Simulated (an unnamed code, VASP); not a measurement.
# InSe: VASP beside the unnamed code, part 2 of 3

Aim: how closely do two programs agree when they are given the same cell, functional and k mesh?

VASP 6.6.1 and the unnamed code.

So far. Step 2 (VASP: band structure, LDA): The run ends at a pressure of -1.01 GPa, with forces up to 0.0026 eV/Å.

### 4. Side by side

Known differences besides the PAW data sets themselves: the two LDA forms differ slightly; the data sets hold 58 valence electrons in the unnamed code (default PAW (the set named soft_2) files) and 38 in VASP; the cutoff is 420 eV in the unnamed code and 350 eV in VASP; the unnamed code makes its cores anew for this functional, VASP keeps those of its LDA data sets. Total energies have different zeros and are not compared.

Both answers:

| quantity | unnamed code | VASP | difference |
| --- | --- | --- | --- |
| pressure (GPa) | -0.92 | -1.01 | +0.09 |
| gap over the path points (eV) | 0.199 | 0.209 | -0.011 |

Levels at points of the path, from each program's valence-band top (eV; 4 filled, then empty):

| k (reciprocal lattice) | unnamed code | VASP |
| --- | --- | --- |
| 0.000 0.000 0.000 | -1.36 -1.36 -1.26 -1.26 1.55 1.89 4.20 | -1.38 -1.38 -1.28 -1.28 1.55 1.89 4.18 |
| 0.167 0.000 0.000 | -1.87 -1.69 -1.55 -1.11 2.01 2.54 3.55 | -1.88 -1.71 -1.56 -1.12 2.02 2.53 3.55 |
| 0.333 0.000 0.000 | -2.21 -2.14 -2.07 -1.29 1.34 1.93 3.67 | -2.22 -2.15 -2.09 -1.29 1.34 1.93 3.65 |
| 0.500 0.000 0.000 | -2.47 -2.42 -2.31 -1.76 1.03 1.85 3.58 | -2.48 -2.43 -2.33 -1.76 1.03 1.85 3.57 |
| 0.500 0.040 -0.040 | -2.80 -2.58 -2.28 -1.69 1.26 2.02 3.63 | -2.81 -2.59 -2.29 -1.69 1.26 2.03 3.62 |
| 0.500 0.100 -0.100 | -3.51 -3.03 -2.20 -1.62 1.89 2.24 3.17 | -3.52 -3.04 -2.20 -1.63 1.88 2.25 3.16 |
| 0.500 0.160 -0.160 | -3.80 -2.75 -2.25 -1.78 1.67 2.35 3.15 | -3.82 -2.75 -2.25 -1.78 1.66 2.37 3.15 |
| 0.785 0.500 0.215 | -3.54 -2.53 -2.50 -1.91 1.61 2.46 3.50 | -3.56 -2.53 -2.50 -1.91 1.60 2.47 3.50 |
| 0.678 0.500 0.322 | -3.03 -2.75 -2.35 -0.92 2.33 2.54 3.91 | -3.04 -2.76 -2.36 -0.92 2.34 2.54 3.90 |
| 0.571 0.500 0.429 | -2.11 -1.65 -1.36 -0.12 1.17 2.62 3.53 | -2.12 -1.67 -1.38 -0.12 1.18 2.62 3.51 |

At this near-relaxed geometry the largest component of a force difference is 28 meV/Å. Among the levels compared (up to four filled and three empty ones at each point), filled levels agree within 17 meV and empty ones within 16 meV. The unnamed code's pressure holds a Pulay correction of 0.03 GPa; VASP's holds none.

### 5. Further runs

The difference is large enough to ask for its cause, so further runs change the set-up of one program at a time, as the table lists.

| run | r.m.s. force difference (meV/Å) |
| --- | --- |
| as above | 13 |
| cores kept as stored, as VASP does, whose cores stay as stored | 9.9 |
| unnamed code's larger PAW set (cutoff 620 eV) | 12 |
| norm-conserving potentials (cutoff 1170 eV) | 15 |

Wall times of the further runs, in the table's order: the unnamed code 16 s, the unnamed code 43 s and the unnamed code 71 s, on 2 threads of Arm Neoverse N1, shared host.

### 6. The unnamed code: band structure, PBE

Levels along a path test the potential and the projectors away from the mesh points.

Input file input.yaml:

```yaml
crystal:
  lattice:
    - [2.0, 1.1547005384, 8.3166666667]
    - [-2.0, 1.1547005384, 8.3166666667]
    - [0.0, -2.3094010768, 8.3166666667]
  atoms:
    - { symbol: In, position: [0.888632081, 0.888632081, 0.888632081] }
    - { symbol: In, position: [0.9991623612, 0.9991623612, 0.9991623612] }
    - { symbol: Se, position: [0.1713962895, 0.1713962895, 0.1713962895] }
    - { symbol: Se, position: [0.3831092683, 0.3831092683, 0.3831092683] }
hamiltonian:
  xc: pbe
  pseudopotentials: { kind: paw }
kpoints:
  mp_grid: { grid: [6, 6, 6] }
  band_path:
    path:
      - [0.0, 0.0, 0.0]
      - [0.16667, 0.0, 0.0]
      - [0.33333, 0.0, 0.0]
      - [0.5, 0.0, 0.0]
      - [0.5, 0.03989, -0.03989]
      - [0.5, 0.09973, -0.09973]
      - [0.5, 0.15957, -0.15957]
      - [0.78487, 0.5, 0.21513]
      - [0.67805, 0.5, 0.32195]
      - [0.57122, 0.5, 0.42878]
      - [0.5, 0.5, 0.5]
      - [0.33333, 0.33333, 0.33333]
      - [0.16667, 0.16667, 0.16667]
      - [0.0, 0.0, 0.0]
      - [0.0755, 0.0, -0.0755]
      - [0.22651, 0.0, -0.22651]
      - [0.33976, 0.0, -0.33976]
      - [0.62463, 0.37537, 0.0]
      - [0.57122, 0.42878, 0.0]
      - [0.5178, 0.4822, 0.0]
      - [0.5178, 0.5178, 0.01995]
      - [0.57122, 0.57122, 0.07979]
      - [0.62463, 0.62463, 0.13963]
      - [0.66024, 0.66024, 0.17952]
      - [0.60683, 0.60683, 0.28635]
      - [0.55341, 0.55341, 0.39317]
      - [0.5, 0.5, 0.5]
      - [0.57122, 0.0755, 0.0755]
      - [0.67805, 0.18876, 0.18876]
      - [0.82048, 0.33976, 0.33976]
    npoints: 1
scf:
  occupations: { method: gaussian, width: 0.03 }
  n_extra_bands: 8
output:
  forces: true
  stress: true
  eigenvalues: true
```

Run with:

```console
dft run input.yaml --threads 2 --pin off --max-ram 4608MiB --backend cpu --events-out ev --progress --plain --runs-dir out
```

Numbers of over 12 decimals in the logs are rounded to 6 here.

Log:

```text
[...]
Crystal: 4 atoms, lattice volume = 115.239 Å³
Basis set: ecut = 420 eV, 2283 PW (Γ), FFT grids on a1−a3, a2−a3, a3, exchange–correlation on 54×54×120 points (8 copies of the dense FFT grid, shifted against one another)
Bands: 37, of which v1, the nominal top of the filled ones, is band 29 counted from 1 (28 counted from 0)
Symmetry: 6 space group operations
[...]
k-point 0: bands = [... 25 lower, 6.1387, 6.1387, 6.2367, 6.2367, 9.2042, 9.5922, 11.7954, 11.7954, ... 4 higher]
  k-point 1: bands = [... 25 lower, 5.6419, 5.8142, 5.9556, 6.4205, 9.6572, 10.1903, 11.1906, 12.0361, ... 4 higher]
  k-point 2: bands = [... 25 lower, 5.3100, 5.3816, 5.4391, 6.2474, 8.9805, 9.5768, 11.2965, 11.7410, ... 4 higher]
  k-point 31: bands = [... 25 lower, 6.0616, 6.3216, 6.3216, 7.5113, 7.9358, 9.6278, 11.7075, 11.7075, ... 4 higher]
[key lines of the parts left out:]
SCF converged after 7 iterations
Free energy (F): -22135.838173 eV
Fermi energy:    7.723563 eV
P = ⅓ Tr σ = 3.4385 GPa (34.385 kbar)
```

The job ended after 16 s (2 threads of Arm Neoverse N1, shared host; peak memory 0.4 GiB).

### 7. VASP: band structure, PBE

The same cell, functional, mesh and smearing now go to VASP, with its own data sets and cutoff.

Input file INCAR:

```
SYSTEM = InSe
PREC = Accurate
ENCUT = 350
EDIFF = 1E-06
NELM = 100
ISMEAR = 0
SIGMA = 0.03
LREAL = .FALSE.
ALGO = Normal
GGA = PE
NBANDS = 33
LORBIT = 11
LWAVE = .FALSE.
LCHARG = .FALSE.
KPAR = 8
LASPH = .TRUE.
```

Input file POSCAR:

```
InSe
1.0
    2.0000000000      1.1547005384      8.3166666667
   -2.0000000000      1.1547005384      8.3166666667
    0.0000000000     -2.3094010768      8.3166666667
In Se
2 2
Direct
    0.8886320810      0.8886320810      0.8886320810
    0.9991623612      0.9991623612      0.9991623612
    0.1713962895      0.1713962895      0.1713962895
    0.3831092683      0.3831092683      0.3831092683
```

Input file KPOINTS:

```
Automatic mesh
0
Gamma
6 6 6
0 0 0
```

Input file KPOINTS_OPT:

```
Line mode
10
Line-mode
Reciprocal
  0.00000000   0.00000000   0.00000000 GAMMA
  0.50000000   0.00000000   0.00000000 L

  0.50000000   0.00000000   0.00000000 L
  0.50000000   0.17951802  -0.17951802 B1

  0.82048198   0.50000000   0.17951802 B
  0.50000000   0.50000000   0.50000000 Z

  0.50000000   0.50000000   0.50000000 Z
  0.00000000   0.00000000   0.00000000 GAMMA

  0.00000000   0.00000000   0.00000000 GAMMA
  0.33975901   0.00000000  -0.33975901 X

  0.66024099   0.33975901   0.00000000 Q
  0.50000000   0.50000000   0.00000000 F

  0.50000000   0.50000000   0.00000000 F
  0.66024099   0.66024099   0.17951802 P1

  0.66024099   0.66024099   0.17951802 P1
  0.50000000   0.50000000   0.50000000 Z

  0.50000000   0.00000000   0.00000000 L
  0.82048198   0.33975901   0.33975901 P
```

PAW data sets: In_d and Se (PBE family, release 64).

Run with:

```console
mpirun -np 8 vasp_std
```

Log:

```text
[banner, memory and clock lines left out]
running    8 mpi-ranks, on    1 nodes
[...]
[... a notice as in an earlier step ...]

 LDA part: xc-table for (Slater+PW92), standard interpolation
 POSCAR, INCAR and KPOINTS ok, starting setup
[...]
entering main loop
       N       E                     dE             d eps       ncg     rms          rms(c)
DAV:   1     0.309073091491E+03    0.30907E+03   -0.13167E+04  2136   0.963E+02
DAV:   2     0.201751901640E+02   -0.28890E+03   -0.27496E+03  2200   0.295E+02
DAV:   3    -0.131298435459E+02   -0.33305E+02   -0.32784E+02  2580   0.113E+02
DAV:   4    -0.144884515438E+02   -0.13586E+01   -0.13558E+01  2496   0.240E+01
[...]
DAV:  13    -0.141048045614E+02   -0.43363E-05   -0.59880E-06  2090   0.104E-02    0.862E-03
DAV:  14    -0.141048062526E+02   -0.16912E-05   -0.31088E-06  2067   0.148E-02    0.245E-03
DAV:  15    -0.141048063011E+02   -0.48470E-07   -0.24295E-07  1807   0.468E-03
   1 F= -.14104806E+02 E0= -.14104806E+02  d E =-.500917E-15
 Start KPOINTS_OPT (optional k-point list driver)
k-point batch [1-32\90]
       N       E                     dE             ncg
DAV:   1     0.312943683096E+04   -0.18309E+05     2128
DAV:   2    -0.603827293277E+04   -0.91677E+04     2168
DAV:   3    -0.713623304768E+04   -0.10980E+04     2607
DAV:   4    -0.718244985619E+04   -0.46217E+02     2536
DAV:   5    -0.718457710417E+04   -0.21272E+01     3360
DAV:   6    -0.718459967172E+04   -0.22568E-01     2573
DAV:   7    -0.718460090621E+04   -0.12345E-02     3280
DAV:   8    -0.718460092660E+04   -0.20394E-04     2591
DAV:   9    -0.718460092723E+04   -0.62797E-06     1744
[...]
k-point batch [65-90\90]
       N       E                     dE             ncg
DAV:   1     0.835267690359E+04   -0.17999E+05     1716
DAV:   2     0.949126192497E+03   -0.74036E+04     1749
DAV:   3     0.943170337944E+02   -0.85481E+03     2073
DAV:   4     0.596483989545E+02   -0.34669E+02     2144
DAV:   5     0.579280760491E+02   -0.17203E+01     2672
DAV:   6     0.579033893586E+02   -0.24687E-01     2199
DAV:   7     0.579023134269E+02   -0.10759E-02     2560
DAV:   8     0.579022913079E+02   -0.22119E-04     2240
DAV:   9     0.579022907213E+02   -0.58655E-06     1416
```

OUTCAR, selected parts (step 7):

```text
  Total        2.3218607      2.3218607      2.4066212      0.0000000      0.0000000      0.0000000
  in kB       32.2809895     32.2809895     33.4594202      0.0000000      0.0000000      0.0000000
  external PRESSURE =      32.6737997 kB  Pullay stress =       0.0000000 kB

 POSITION                                       TOTAL-FORCE (eV/Angst)
 -----------------------------------------------------------------------------------
      0.00000      0.00000     22.17137         0.000000     -0.000000      0.095893
      0.00000      0.00000     24.92910         0.000000      0.000000     -0.095333
      0.00000      0.00000      4.27634         0.000000      0.000000     -0.302503
      0.00000      0.00000      9.55858         0.000000      0.000000      0.301943
 -----------------------------------------------------------------------------------
    total drift:                               -0.000000      0.000000      0.000243

  FREE ENERGIE OF THE ION-ELECTRON SYSTEM (eV)
  ---------------------------------------------------
  free  energy   TOTEN  =       -14.1048063011 eV

  energy  without entropy=      -14.1048063011  energy(sigma->0) =      -14.10480630

[... 2 parts as in an earlier step ...]

[... 1 further part left out ...]
[key lines of the parts left out:]
E-fermi :   4.4428
```

The run ends at a pressure of 3.27 GPa, with forces up to 0.30 eV/Å.

### 8. Differences

Compared:

| quantity | unnamed code | VASP | difference |
| --- | --- | --- | --- |
| pressure (GPa) | 3.44 | 3.27 | +0.17 |
| gap over the path points (eV) | 0.424 | 0.410 | +0.014 |

Forces (eV/Å; atoms numbered as in POSCAR):

| atom | unnamed code x, y, z | VASP x, y, z |
| --- | --- | --- |
| In1 | 0.000, 0.000, 0.079 | 0.000, 0.000, 0.096 |
| In2 | 0.000, 0.000, -0.078 | 0.000, 0.000, -0.095 |
| Se3 | 0.000, 0.000, -0.286 | 0.000, 0.000, -0.303 |
| Se4 | 0.000, 0.000, 0.285 | 0.000, 0.000, 0.302 |

Levels at points of the path, from each program's valence-band top (eV; 4 filled, then empty):

| k (reciprocal lattice) | unnamed code | VASP |
| --- | --- | --- |
| 0.000 0.000 0.000 | -1.37 -1.37 -1.27 -1.27 1.69 2.08 4.28 | -1.38 -1.38 -1.28 -1.28 1.68 2.07 4.27 |
| 0.167 0.000 0.000 | -1.87 -1.70 -1.56 -1.09 2.15 2.68 3.68 | -1.88 -1.71 -1.56 -1.09 2.13 2.67 3.67 |
| 0.333 0.000 0.000 | -2.20 -2.13 -2.07 -1.26 1.47 2.07 3.79 | -2.21 -2.13 -2.08 -1.26 1.46 2.06 3.77 |
| 0.500 0.000 0.000 | -2.44 -2.41 -2.31 -1.73 1.15 1.99 3.70 | -2.45 -2.42 -2.32 -1.73 1.14 1.97 3.69 |
| 0.500 0.040 -0.040 | -2.78 -2.57 -2.26 -1.67 1.37 2.15 3.75 | -2.79 -2.58 -2.27 -1.67 1.36 2.14 3.74 |
| 0.500 0.100 -0.100 | -3.48 -3.01 -2.18 -1.61 1.96 2.37 3.27 | -3.49 -3.02 -2.18 -1.61 1.96 2.36 3.26 |
| 0.500 0.160 -0.160 | -3.77 -2.73 -2.23 -1.75 1.75 2.48 3.25 | -3.78 -2.73 -2.24 -1.75 1.74 2.48 3.24 |
| 0.785 0.500 0.215 | -3.51 -2.52 -2.48 -1.87 1.69 2.58 3.58 | -3.52 -2.52 -2.49 -1.87 1.69 2.58 3.58 |
| 0.678 0.500 0.322 | -3.01 -2.73 -2.34 -0.90 2.44 2.63 4.01 | -3.02 -2.73 -2.35 -0.90 2.44 2.62 4.00 |
| 0.571 0.500 0.429 | -2.10 -1.66 -1.37 -0.12 1.34 2.77 3.63 | -2.11 -1.66 -1.38 -0.12 1.33 2.76 3.62 |

The forces differ by 9.7 meV/Å r.m.s., which is 7.5 % of the r.m.s. force of 0.13 eV/Å (both taken over all components). Among the levels compared (up to four filled and three empty ones at each point), filled levels agree within 10 meV and empty ones within 19 meV.

### 9. The unnamed code: band structure, LDA, spin-orbit coupling

Levels along a path test the potential and the projectors away from the mesh points.

Changes to input.yaml since step 6:

```diff
@@ -11,4 +11,7 @@
 hamiltonian:
-  xc: pbe
-  pseudopotentials: { kind: paw }
+  xc: lda
+  pseudopotentials: { kind: paw_fr }
+magnetization:
+  noncollinear: true
+  spin_orbit: true
 kpoints:
@@ -50,3 +53,3 @@
   occupations: { method: gaussian, width: 0.03 }
-  n_extra_bands: 8
+  n_extra_bands: 16
 output:
@@ -55 +58,5 @@
   eigenvalues: true
+  write_density: true
+  write_potential: true
+  elf: true
+  volumetric_format: npy
```

Run with:

```console
dft run input.yaml --threads 2 --pin off --max-ram 4608MiB --backend cpu --events-out ev --progress --plain --runs-dir out
```

Log:

```text
[...]
non-collinear run that drives no moment, with spin-orbit: no starting moment large enough to seed its density (crystal.atoms[].spin), no starting occupations that ask for one, no magnetisation constraint and no magnetic field, so the semilocal B_xc is pinned to zero
Crystal: 4 atoms, lattice volume = 115.239 Å³
[...]
k-point 0: bands = [... 54 lower, 5.9705, 5.9705, 6.0742, 6.0742, 8.7465, 8.7465, 9.0720, 9.0720, ... 12 higher]
  k-point 1: bands = [... 54 lower, 5.6559, 5.6646, 6.1002, 6.1053, 9.2007, 9.2045, 9.7073, 9.7222, ... 12 higher]
  k-point 2: bands = [... 54 lower, 5.1731, 5.1794, 5.9059, 5.9212, 8.5230, 8.5436, 9.1060, 9.1309, ... 12 higher]
  k-point 31: bands = [... 54 lower, 6.1603, 6.1603, 7.2201, 7.2201, 7.3952, 7.3952, 9.1222, 9.1222, ... 12 higher]
[key lines of the parts left out:]
SCF converged after 10 iterations
Magnetization: |M| = 0.0000 μB,  M = (+0.0000, +0.0000, +0.0000) μB
Free energy (F): -21686.730139 eV
Fermi energy:    7.307668 eV
P = ⅓ Tr σ = -0.9615 GPa (-9.615 kbar)
```

Wall time 2.2 min (2 threads); peak memory 0.96 GiB.

### 10. VASP: band structure, LDA, spin-orbit coupling

The same cell, functional (in two slightly different forms), mesh and smearing now go to VASP, with its own data sets and cutoff.

Input file INCAR:

```
SYSTEM = InSe
PREC = Accurate
ENCUT = 350
EDIFF = 1E-06
NELM = 100
ISMEAR = 0
SIGMA = 0.03
LREAL = .FALSE.
ALGO = Normal
GGA = CA
LNONCOLLINEAR = .TRUE.
MAGMOM = 0 0 0 0 0 0 0 0 0 0 0 0
NBANDS = 50
GGA_COMPAT = .FALSE.
LASPH = .TRUE.
LSORBIT = .TRUE.
LORBIT = 11
LWAVE = .FALSE.
LCHARG = .FALSE.
KPAR = 8
```

POSCAR is that of step 7.

KPOINTS is that of step 7.

KPOINTS_OPT is that of step 7.

PAW data sets: In_d and Se (LDA family, release 64).

Run with:

```console
mpirun -np 8 vasp_ncl
```

Log:

```text
[banner, memory and clock lines left out]
running    8 mpi-ranks, on    1 nodes
[...]
[... a notice as in an earlier step ...]

 LDA part: xc-table for (Slater(with rela. corr.)+CA(PZ))
 , standard interpolation
 POSCAR, INCAR and KPOINTS ok, starting setup
[...]
entering main loop
       N       E                     dE             d eps       ncg     rms          rms(c)
DAV:   1     0.339640065774E+03    0.33964E+03   -0.13414E+04  5600   0.130E+03
DAV:   2     0.324120556146E+02   -0.30723E+03   -0.29570E+03  5712   0.372E+02
DAV:   3    -0.141662382785E+02   -0.46578E+02   -0.44944E+02  6802   0.169E+02
DAV:   4    -0.171362389495E+02   -0.29700E+01   -0.29454E+01  6758   0.426E+01
[...]
DAV:  11    -0.167693818997E+02   -0.11934E-04   -0.21208E-04  8088   0.174E-01    0.527E-02
DAV:  12    -0.167693836573E+02   -0.17577E-05   -0.31658E-05  8278   0.393E-02    0.288E-02
DAV:  13    -0.167693827662E+02    0.89114E-06   -0.64776E-06  6482   0.186E-02
   1 F= -.16769383E+02 E0= -.16769383E+02  d E =-.131719E-07  mag=    -0.0000     0.0000     0.0000
 Start KPOINTS_OPT (optional k-point list driver)
k-point batch [1-56\90]
       N       E                     dE             ncg
DAV:   1     0.707474543109E+04   -0.24097E+05     5624
DAV:   2    -0.100115475207E+05   -0.17086E+05     5712
DAV:   3    -0.126769247279E+05   -0.26654E+04     6810
DAV:   4    -0.128439397058E+05   -0.16701E+03     6808
[...]
DAV:   8    -0.128512584655E+05   -0.18575E-03     8506
DAV:   9    -0.128512584726E+05   -0.70475E-05     5552
DAV:  10    -0.128512584732E+05   -0.65991E-06     4356
k-point batch [57-90\90]
       N       E                     dE             ncg
DAV:   1     0.152668221124E+05   -0.23328E+05     3408
DAV:   2     0.490216969325E+04   -0.10365E+05     3538
DAV:   3     0.333456508224E+04   -0.15676E+04     4082
DAV:   4     0.323624570226E+04   -0.98319E+02     3960
[...]
DAV:   8     0.323165424843E+04   -0.10392E-03     5088
DAV:   9     0.323165424444E+04   -0.39915E-05     3072
DAV:  10     0.323165424402E+04   -0.41725E-06     2240
```

Hardware: 8 MPI ranks of AMD EPYC 7R43 (Zen 3), shared host.

(Continued in part 3 of 3.)

[Lines on the potential files, build, host, timing and source positions are cut from VASP's logs without a mark.]

[Logs are printed without paths, hosts, clocks, repeated set-up lines and the standing remarks that a program may print on its own settings, such as how far it seeks lower states.]

[Hosts, paths, dates, database ids (printed as entryN), source tags and the programs' standing remarks are cut or masked in the printed files.]
